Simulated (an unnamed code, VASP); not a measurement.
**Cross-check of PtS (Cooperite) between VASP and the unnamed code**

Aim: how closely do two programs agree when they are given the same cell, functional and k mesh? Of the first pair: The two relaxations start from unlike cells of this crystal (the structure described is the unnamed code's start), so only their ends are compared.

Program: the unnamed code. Level of theory: plane waves, with VASP 6.6.1 beside it; PBEsol with D3(BJ) and PBE with D3(BJ). Results are calculated unless marked as measured.

### Step 1. The starting structure

Symmetry: P4_2/mmc, No. 131, tetragonal system. Conventional cell: a = 3.470 Å, b = 3.470 Å, c = 6.100 Å, α = 90.00°, β = 90.00°, γ = 90.00°. Nearest to Pt lie 4 S at 2.31 Å. Nearest to S lie 4 Pt at 2.31 Å. Farther neighbours and most contacts between anions are not listed.

### Step 2. VASP: relaxation of cell and atoms, PBEsol with D3(BJ)

The relaxed volume is the usual yardstick between codes: in a stiff, nearly cubic crystal its relative difference is about their pressure difference at one cell divided by the bulk modulus.

Lines of VASP's logs that name or quote its potential files are left out.

INCAR reads:

```
SYSTEM = PtS
PREC = Accurate
ENCUT = 500
EDIFF = 1E-07
NELM = 120
ISMEAR = 0
SIGMA = 0.02
LREAL = .FALSE.
ALGO = Normal
GGA = PS
IVDW = 12
NBANDS = 22
LASPH = .TRUE.
LORBIT = 11
LWAVE = .FALSE.
LCHARG = .FALSE.
ISIF = 3
IBRION = 2
NSW = 80
EDIFFG = -0.005
GGA_COMPAT = .FALSE.
NELMIN = 4
EFERMI = MIDGAP
KPAR = 2
```

POSCAR reads:

```
PtS
1.0
    3.4268197483      0.0000000000      0.0000000000
    0.0000000000      3.4268197483      0.0000000000
    0.0000000000      0.0000000000      6.0687701745
Pt S
2 2
Direct
    0.0000000000      0.5000000000      0.0000000000
    0.5000000000      0.0000000000      0.5000000000
    0.0000000000      0.0000000000      0.2500000000
    0.0000000000      0.0000000000      0.7500000000
```

KPOINTS reads:

```
Automatic mesh
0
Gamma
8 8 6
0 0 0
```

PAW data sets: Pt and S (PBE family, release 64).

On the command line:

```sh
> mpirun -np 2 vasp_std
```

Numbers of over 12 decimals in the logs are rounded to 6 here.

Output:

```text
[banner, memory and clock lines left out]
running    2 mpi-ranks, on    1 nodes
 distrk:  each k-point on    1 cores,    2 groups
 distr:  one band on    1 cores,    1 groups

 POSCAR found type information on POSCAR PtS
 POSCAR found :  2 types and       4 ions
|                                                                             |
|               ----> ADVICE to this user running VASP <----                  |
|                                                                             |
|     You enforced a specific xc type in the INCAR file but a different       |
|     [... a line on the potential file left out ...]
|     I HOPE YOU KNOW WHAT YOU ARE DOING!                                     |
|                                                                             |

 LDA part: xc-table for (Slater+PW92), standard interpolation
 POSCAR, INCAR and KPOINTS ok, starting setup
 FFT: planning ... GRIDC
 FFT: planning ... GRID_SOFT
 FFT: planning ... GRID
 WAVECAR not read
 entering main loop
       N       E                     dE             d eps       ncg     rms          rms(c)
DAV:   1     0.173813480073E+03    0.17381E+03   -0.15151E+04  2640   0.130E+03
DAV:   2    -0.168416883419E+02   -0.19066E+03   -0.17851E+03  3102   0.261E+02
DAV:   3    -0.254815785240E+02   -0.86399E+01   -0.84760E+01  3310   0.562E+01
DAV:   4    -0.256165841799E+02   -0.13501E+00   -0.13491E+00  3026   0.778E+00
DAV:   5    -0.256192842895E+02   -0.27001E-02   -0.26991E-02  3264   0.108E+00    0.225E+01
DAV:   6    -0.245884509032E+02    0.10308E+01   -0.35966E+00  2748   0.156E+01    0.115E+01
DAV:   7    -0.244846256043E+02    0.10383E+00   -0.28695E-01  2904   0.468E+00    0.525E+00
DAV:   8    -0.244593576516E+02    0.25268E-01   -0.45744E-02  3120   0.166E+00    0.557E-01
DAV:   9    -0.244585727468E+02    0.78490E-03   -0.38818E-03  3004   0.463E-01    0.307E-01
DAV:  10    -0.244586279451E+02   -0.55198E-04   -0.71081E-04  3030   0.172E-01    0.550E-02
DAV:  11    -0.244586091390E+02    0.18806E-04   -0.39504E-05  3030   0.394E-02    0.296E-02
DAV:  12    -0.244586052134E+02    0.39256E-05   -0.22601E-05  3042   0.280E-02    0.107E-02
DAV:  13    -0.244586048205E+02    0.39287E-06   -0.94788E-07  3132   0.692E-03    0.331E-03
DAV:  14    -0.244586048994E+02   -0.78845E-07   -0.89687E-08  1902   0.195E-03
   1 F= -.26185735E+02 E0= -.26185735E+02  d E =-.261857E+02
 curvature:   0.00 expect dE= 0.000E+00 dE for cont linesearch  0.000E+00
 trial: gam= 0.00000 g(F)=  0.563E-62 g(S)=  0.966E-05 ort = 0.000E+00 (trialstep = 0.100E+01)
 search vector abs. value=  0.966E-05
 bond charge predicted
       N       E                     dE             d eps       ncg     rms          rms(c)
DAV:   1    -0.244597008801E+02   -0.10961E-02   -0.16010E-03  2850   0.314E-01    0.657E-02
DAV:   2    -0.244596262341E+02    0.74646E-04   -0.22946E-04  2808   0.132E-01    0.263E-02
DAV:   3    -0.244596207135E+02    0.55207E-05   -0.69619E-06  2976   0.183E-02    0.134E-02
DAV:   4    -0.244596191380E+02    0.15754E-05   -0.52318E-06  2808   0.111E-02    0.733E-03
DAV:   5    -0.244596188654E+02    0.27266E-06   -0.37631E-07  2790   0.482E-03    0.393E-03
DAV:   6    -0.244596184961E+02    0.36930E-06   -0.10863E-07  1680   0.238E-03    0.675E-04
DAV:   7    -0.244596184892E+02    0.69117E-08   -0.32533E-08  1452   0.101E-03
   2 F= -.26185730E+02 E0= -.26185730E+02  d E =0.535661E-05
 trial-energy change:    0.000005  1 .order    0.000004   -0.000010    0.000018
 step:   0.2975(harm=  0.3471)  dis= 0.00000  next Energy=   -26.185736 (dE=-0.141E-05)
 bond charge predicted
       N       E                     dE             d eps       ncg     rms          rms(c)
DAV:   1    -0.244589487588E+02    0.66974E-03   -0.78955E-04  2826   0.220E-01    0.463E-02
DAV:   2    -0.244589115336E+02    0.37225E-04   -0.11378E-04  2754   0.932E-02    0.185E-02
DAV:   3    -0.244589092146E+02    0.23190E-05   -0.34231E-06  2976   0.129E-02    0.939E-03
DAV:   4    -0.244589090212E+02    0.19344E-06   -0.25994E-06  2736   0.785E-03    0.511E-03
DAV:   5    -0.244589092320E+02   -0.21089E-06   -0.16292E-07  1820   0.336E-03    0.276E-03
DAV:   6    -0.244589094963E+02   -0.26422E-06   -0.60983E-08  1386   0.185E-03    0.462E-04
DAV:   7    -0.244589094824E+02    0.13849E-07   -0.11232E-08  1362   0.654E-04
   3 F= -.26185736E+02 E0= -.26185736E+02  d E =-.142233E-05
 curvature:  -0.17 expect dE=-0.411E-07 dE for cont linesearch -0.405E-07
 trial: gam=-0.13113 g(F)=  0.969E-60 g(S)=  0.238E-06 ort = 0.151E-05 (trialstep = 0.860E+00)
 search vector abs. value=  0.979E-08
 reached required accuracy - stopping structural energy minimisation
```

Hardware: 2 MPI ranks of Intel Xeon Platinum 8375C at 2.90GHz (Ice Lake), shared host.

From OUTCAR (step 2):

```text
ion  position               nearest neighbor table
   1  0.000  0.500  0.000-   3 2.29   4 2.29   3 2.29   4 2.29
   2  0.500  0.000  0.500-   3 2.29   4 2.29   3 2.29   4 2.29
   3  0.000  0.000  0.250-   1 2.29   2 2.29   1 2.29   2 2.29
   4  0.000  0.000  0.750-   1 2.29   2 2.29   1 2.29   2 2.29

  LATTYP: Found a simple tetragonal cell.
 ALAT       =     3.4268197483
 C/A-ratio  =     1.7709627644

 Subroutine GETGRP returns: Found 16 space group operations
 (whereof  8 operations were pure point group operations)

The static configuration has the point symmetry D_2h.
 The point group associated with its full space group is D_4h.

 Found     60 irreducible k-points:

   k-points           NKPTS =     60   k-points in BZ     NKDIM =     60   number of bands    NBANDS=     22

   dimension x,y,z NGX =    28 NGY =   28 NGZ =   48
   dimension x,y,z NGXF=    56 NGYF=   56 NGZF=   96

   ENCUT  =  500.0 eV  36.75 Ry    6.06 a.u.   6.25  6.25 11.06*2*pi/ulx,y,z

   NELECT =      32.0000    total number of electrons

 k-points in reciprocal lattice and weights: Automatic mesh
   0.00000000  0.00000000  0.00000000       0.003
   0.12500000  0.00000000  0.00000000       0.010
   0.25000000  0.00000000  0.00000000       0.010
   0.37500000  0.00000000  0.00000000       0.010
   0.50000000  0.00000000  0.00000000       0.005
   0.12500000  0.12500000  0.00000000       0.010
   0.25000000  0.12500000  0.00000000       0.021
   0.37500000  0.12500000  0.00000000       0.021
   0.50000000  0.12500000  0.00000000       0.010
[...]
0.50000000  0.37500000  0.50000000       0.010
   0.50000000  0.50000000  0.50000000       0.003

 Edisp (eV)   -1.72611

 average (electrostatic) potential at core
       1 -66.4924       2 -66.4924       3 -85.4137       4 -85.4137

 E-fermi :   7.5174

 k-point     1 :       0.0000    0.0000    0.0000
  band No.  band energies     occupation
    ...
     12       4.8941      2.00000
     13       4.9827      2.00000
     14       5.1097      2.00000
     15       5.3014      2.00000
     16       5.6016      2.00000
     17      10.8259      0.00000
     18      10.8259      0.00000
     19      11.1253      0.00000
     20      12.3441      0.00000
     21      14.1440      0.00000
    ...

 k-point     2 :       0.1250    0.0000    0.0000
  band No.  band energies     occupation
    ...
     12       4.9066      2.00000
     13       4.9910      2.00000
     14       5.3594      2.00000
     15       5.6580      2.00000
     16       5.8382      2.00000
     17      10.1869      0.00000
     18      10.6954      0.00000
     19      11.4528      0.00000
     20      12.8762      0.00000
     21      13.1707      0.00000
    ...

 k-point     3 :       0.2500    0.0000    0.0000
  band No.  band energies     occupation
    ...
     12       4.9370      2.00000
     13       5.1043      2.00000
     14       5.6104      2.00000
     15       6.1625      2.00000
     16       6.2582      2.00000
     17       9.7111      0.00000
     18      10.3814      0.00000
     19      10.8999      0.00000
     20      12.0978      0.00000
     21      13.6978      0.00000
    ...

 Edisp (eV)   -1.72683

  Total       0.00244     0.00244     0.00281    -0.00000     0.00000     0.00000
  in kB       0.05476     0.05476     0.06315    -0.00000     0.00000     0.00000
  external pressure =        0.06 kB  Pullay stress =        0.00 kB

  energy-cutoff  :      500.00
  volume of cell :       71.28
      direct lattice vectors                 reciprocal lattice vectors
     3.426989297  0.000000000  0.000000000     0.291801320  0.000000000  0.000000000
    -0.000000000  3.426989297  0.000000000    -0.000000000  0.291801320  0.000000000
     0.000000000  0.000000000  6.069216963     0.000000000  0.000000000  0.164765901

 POSITION                                       TOTAL-FORCE (eV/Angst)
 -----------------------------------------------------------------------------------
     -0.00000      1.71349      0.00000        -0.000000     -0.000000      0.000000
      1.71349      0.00000      3.03461        -0.000000     -0.000000      0.000000
     -0.00000      3.42699      1.51730         0.000000      0.000000      0.000000
      0.00000      0.00000      4.55191        -0.000000      0.000000     -0.000000
 -----------------------------------------------------------------------------------
    total drift:                                0.000000      0.000000      0.000000

  FREE ENERGIE OF THE ION-ELECTRON SYSTEM (eV)
  ---------------------------------------------------
  free  energy   TOTEN  =       -26.1857364306 eV

  energy  without entropy=      -26.1857364306  energy(sigma->0) =      -26.18573643

 reached required accuracy - stopping structural energy minimisation

 total charge
# of ion       s       p       d       tot
------------------------------------------
    1        0.726   0.642   8.172   9.540
    2        0.726   0.642   8.172   9.540
    3        1.307   2.351   0.000   3.659
    4        1.307   2.351   0.000   3.659
--------------------------------------------------
tot          4.067   5.986  16.344  26.397

[... 3 further parts left out ...]
```

### Step 3. The unnamed code: relaxation of cell and atoms, PBEsol with D3(BJ)

The unnamed code runs on its default PAW (the set named soft_2) files.

Its own start cell and the same functional, mesh and smearing now go to the unnamed code, which takes its cutoff from its data sets.

input.yaml reads:

```yaml
crystal:
  lattice:
    - [3.47, 0.0, 0.0]
    - [0.0, 3.47, 0.0]
    - [0.0, 0.0, 6.1]
  atoms:
    - { symbol: Pt, position: [0.0, 0.5, 0.0] }
    - { symbol: Pt, position: [0.5, 0.0, 0.5] }
    - { symbol: S, position: [0.0, 0.0, 0.25] }
    - { symbol: S, position: [0.0, 0.0, 0.75] }
kpoints:
  mp_grid: { grid: [8, 8, 6] }
hamiltonian:
  xc: pbesol
  dispersion: d3bj
scf:
  occupations: { method: gaussian, width: 0.02 }
output:
  forces: true
  stress: true
  eigenvalues: true
relax:
  adjacent_minimum: "off"
  f_tol: 0.005
  max_steps: 60
  cell: { stress_tol: 0.03 }
```

On the command line:

```sh
> dft run input.yaml --threads 4 --pin off --max-ram 8192MiB --backend cpu --events-out ev --progress --plain --runs-dir out
```

Output:

```text
Engine: dft, aarch64-unknown-linux-gnu
Pseudopotentials: kind: paw
Pseudopotential: Pt, paw, valence charge 18, recommended cutoff 420 eV (normal), Pt.paw
Pseudopotential: S, paw, valence charge 6, recommended cutoff 420 eV (normal), S.paw
Functional definition: PBEsol
  exchange = pbesol_x
  correlation = pbesol_c
Crystal: 4 atoms, lattice volume = 73.449 Å³
Basis set: ecut = 420 eV, 1417 PW (Γ), exchange–correlation on 48×48×90 points (8 copies of the dense FFT grid, shifted against one another)
Bands: 29, of which v1, the nominal top of the filled ones, is band 24 counted from 1 (23 counted from 0)
Symmetry: 16 space group operations
Space group: P42/mmc (ITA 131), of the structure as read, at distance tolerance 4.2e-5 Å
k-points: 60 of 384
Non-local potential: Pt, projectors of the file, l = 0: 3, l = 1: 2, l = 2: 2, l = 3: 1
Non-local potential: S, projectors of the file, l = 0: 2, l = 1: 2, l = 2: 2
PAW form: soft (Blöchl's): semilocal exchange-correlation on the pseudo side does not see the compensation charge
PAW frozen core: Pt, regenerated for the run's functional, and the local potential with it (the file was generated under x = pbe(κ = 0.804, μ = 0.219515), c = pbe(β = 0.066725))
PAW frozen core: S, regenerated for the run's functional, and the local potential with it (the file was generated under x = pbe(κ = 0.804, μ = 0.219515), c = pbe(β = 0.066725))
PAW one-centre angular grid: Pt, 590 points (default); XC on 64 Gauss nodes
PAW one-centre angular grid: S, 110 points (default); XC on 64 Gauss nodes
Initial density: superposition of atomic densities (neutral atoms: chi_scale 0, normalization atom), corrected by the library's trained network
Initial wavefunctions: pseudopotential atomic-orbital guess
Functional: x = pbesol(κ = 0.804, μ = 0.123457), c = pbesol(β = 0.046)
SCF iter   1: F=—  HF=-26540.948457 eV  |F-HF|=—  |Δ(HF+E_count)|=         —  Δρ=6.17e-3  dr2=3.07e-2  ethr=1.77e-3  ⟨swp⟩=6.1  Hψ=7653  notcnv=0
preconditioner: auto → none  [insulator: Δε(μ)=0.518 eV  Ē_g=8.881 eV  σ=0.020 eV  W_gap=1.00  n_scr=16 (ndim 8)  ℏωp=24.5 eV  f_vac=0.013  D(μ)=0.00/eV (n_scr^D=0)  ε∞_Penn≈8.6]
SCF iter   2: F=—  HF=-26540.940875 eV  |F-HF|=—  |Δ(HF+E_count)|=   7.58e-3  Δρ=2.35e-3  dr2=2.74e-3  ethr=6.39e-5  ⟨swp⟩=2.1  Hψ=3380  notcnv=0  defer=60
SCF iter   3: F=—  HF=-26540.941073 eV  |F-HF|=—  |Δ(HF+E_count)|=   1.98e-4  Δρ=1.32e-3  dr2=1.46e-3  ethr=5.71e-6  ⟨swp⟩=2.1  Hψ=2896  notcnv=0  defer=60
SCF iter   4: F=—  HF=-26540.940859 eV  |F-HF|=—  |Δ(HF+E_count)|=   2.13e-4  Δρ=5.13e-4  dr2=8.82e-5  ethr=3.03e-6  ⟨swp⟩=2.0  Hψ=2283  notcnv=0  defer=60
SCF iter   5: F=—  HF=-26540.940974 eV  |F-HF|=—  |Δ(HF+E_count)|=   1.15e-4  Δρ=3.71e-5  dr2=4.30e-7  ethr=1.84e-7  ⟨swp⟩=2.3  Hψ=2717  notcnv=0  defer=60
SCF iter   6: F=-26540.940975 eV  HF=-26540.940975 eV  |F-HF|=3.02e-8  |Δ(HF+E_count)|=   7.75e-7  Δρ=9.76e-6  dr2=1.98e-8  ethr=2.08e-10  ⟨swp⟩=8.6  Hψ=7522  notcnv=0
SCF 1 converged in 6 iterations: F = -26540.940975 eV  dr2 = 1.98e-8
  greatest PAW one-centre occupation: 1.000 electrons in one spin orbital (limit 2), on the Pt atom at site 1 (counted from 0), in its partial waves of l = 0
relax step   1: F+E_penalty+E_count = -26540.94097467 eV  Δ(F+E_penalty+E_count) = +0.000e0 eV  max|allowed force component| = 8.327e-17 eV/Å  Δτ_max = 0.0000 Å  P = -4.374 GPa  Ω = 73.449 Å³  (6 SCF iters, dr2 threshold 1.00e-7 eV, accepted)
[...]
relax step   2: F+E_penalty+E_count = -26540.96959968 eV  Δ(F+E_penalty+E_count) = -2.863e-2 eV  max|allowed force component| = 1.527e-16 eV/Å  Δτ_max = 0.0000 Å  P = +0.515 GPa  Ω = 71.061 Å³  energy of the carried Pulay correction = +6.162e-4 eV  (6 SCF iters, dr2 threshold 4.00e-7 eV, accepted)
[...]
relax step   3: F+E_penalty+E_count = -26540.97004481 eV  Δ(F+E_penalty+E_count) = -4.451e-4 eV  max|allowed force component| = 8.327e-17 eV/Å  Δτ_max = 0.0000 Å  P = -0.028 GPa  Ω = 71.352 Å³  energy of the carried Pulay correction = +5.465e-4 eV  (6 SCF iters, dr2 threshold 4.00e-7 eV, accepted)
[...]
relax step   4: F+E_penalty+E_count = -26540.96947818 eV  Δ(F+E_penalty+E_count) = +5.666e-4 eV  max|allowed force component| = 8.327e-17 eV/Å  Δτ_max = 0.0000 Å  P = -0.025 GPa  Ω = 71.352 Å³  stress off target by 2.75e-2 GPa  SCF on the basis re-selected at this cell (its energy is not comparable with the rows above)  (6 SCF iters)
basis re-selected at this cell: Δ(F+E_penalty+E_count) = +5.666e-4 eV, ΔP = +0.003 GPa vs the last step (what re-selecting the basis moved, of the pressure what is left beyond the Pulay correction that the steps carried, after the strain that the cell walked since its last selection, with what the two solves' SCF thresholds leave and, on support functions, any second-order correction that the steps lacked; it is no m [...]
SCF converged after 6 iterations
Free energy (F): -26540.969478 eV
Harris-Foulkes:  -26540.969478 eV  (|F-HF|=0.00e0)
Internal energy: -26540.969478 eV  (E = F + TS)
E sigma→0 (E₀):  -26540.969478 eV
Fermi energy:    13.307908 eV
--- Per-component energies (eV) ---
  E_band       = -559.992864
  E_kinetic    = 1498.471433
  E_local      = -4750.784084  (includes V_loc(G=0)·N_el)
  E_nonlocal   = 461.923768
  E_hartree    = 1803.786370
  E_xc         = -715.294773
  E_vxc        = -782.759043  (∫ρ·V_xc dr)
  E_paw        = -19802.193765  (= ΣΔE_a)
  E_vpaw       = -594.418057  (= ΣTr[D̂ρ^β])
  E_aug_tail   = 0.000371  (compensation charges beyond the density's cutoff)
  E_ewald      = -5035.851149
  E_disp       = -1.725510  (pairwise vdW)
  E_core_change = 0.697861  (= ΣΔE_core)
  E_smearing   = -0.000000  (= −TS)
  E_closure    = -0.000000  (closes the sum)
  Σ components = -26540.969478   (vs F -26540.969478, Δ=0.00e0)
--- Forces (eV/Å), atoms counted from 1 ---
  atom   1  Pt     0.00000000    -0.00000000     0.00000000
  atom   2  Pt     0.00000000     0.00000000     0.00000000
  atom   3  S      0.00000000     0.00000000     0.00000000
  atom   4  S      0.00000000     0.00000000    -0.00000000
  max |Σ_I F_I| component: 2.84e-29 eV/Å
--- Stress (GPa, compression-positive) ---
       -0.027485       0.000000       0.000000
        0.000000      -0.027485       0.000000
        0.000000       0.000000      -0.021064
  P = ⅓ Tr σ = -0.0253 GPa (-0.253 kbar)
--- Band table (eV; the first three rows and the last of 60) ---
  k-point 0: bands = [... 20 lower, 10.7517, 10.9083, 11.0729, 11.4264, 16.6308, 16.6308, 16.9073, 18.1024, ... 1 higher]
  k-point 1: bands = [... 20 lower, 11.0503, 11.2416, 11.3011, 11.3011, 16.1157, 16.1157, 17.2776, 18.2912, ... 1 higher]
  k-point 2: bands = [... 20 lower, 10.8780, 10.9893, 12.1714, 12.1714, 15.1296, 15.1296, 18.1097, 18.7380, ... 1 higher]
  k-point 59: bands = [... 20 lower, 11.8019, 11.8019, 12.7865, 12.7865, 14.8658, 14.8658, 16.1797, 16.1797, ... 1 higher]
--- Relaxed structure (3 steps of the walk, 3 accepted, 1 SCFs on fresh bases) ---
  F+E_penalty+E_count = -26540.96947818 eV   max|allowed force component| = 8.327e-17 eV/Å   (the final SCF, on the basis selected at the relaxed cell)
  cell:  # Å, volume = 71.3519 Å³
    - [3.429104, 0, 0.0]
    - [0, 3.429104, 0.0]
    - [0.0, 0.0, 6.067984]
  atoms:
    - { symbol: Pt, position: [0, 0.5, 0] }
    - { symbol: Pt, position: [0.5, 0.0, 0.5] }
    - { symbol: S, position: [0, 0.0, 0.25] }
    - { symbol: S, position: [0, 0.0, 0.750000] }
```

Wall time 7.2 s (4 threads of Arm Neoverse V1, shared host); peak memory 0.44 GiB.

The column dr2 measures how far the density is from self-consistency, as an energy; F and HF (Harris–Foulkes) agree once it is small.

### Step 4. Comparison

Known differences besides the potentials themselves: the data sets hold 48 valence electrons in the unnamed code (on its default PAW (the set named soft_2) files) and 32 in VASP; the cutoff is 420 eV in the unnamed code and 500 eV in VASP; the unnamed code makes its cores anew for this functional, VASP keeps those of its PBE data sets; the unnamed code adds a Pulay correction to the stress that steers its cell, VASP none. Total energies have different zeros and are not compared.

Compared:

| quantity | unnamed code | VASP | difference |
| --- | --- | --- | --- |
| volume (Å³) | 71.35 | 71.28 | +0.10 % |
| edge a after relaxation, in the typed setting (Å) | 3.429 | 3.427 | +0.06 % |
| edge c after relaxation, in the typed setting (Å) | 6.068 | 6.069 | -0.02 % |

(Part 1 of 2 ends here.)

[Lines on the potential files, build, host, timing and source positions are cut from VASP's logs without a mark.]

[Logs are printed without paths, hosts, clocks, repeated set-up lines and the standing remarks that a program may print on its own settings, such as how far it seeks lower states.]

[Hosts, paths, dates, database ids (printed as entryN), source tags and the programs' standing remarks are cut or masked in the printed files.]

[VASP runs that did not converge can be left out without a line of their own.]
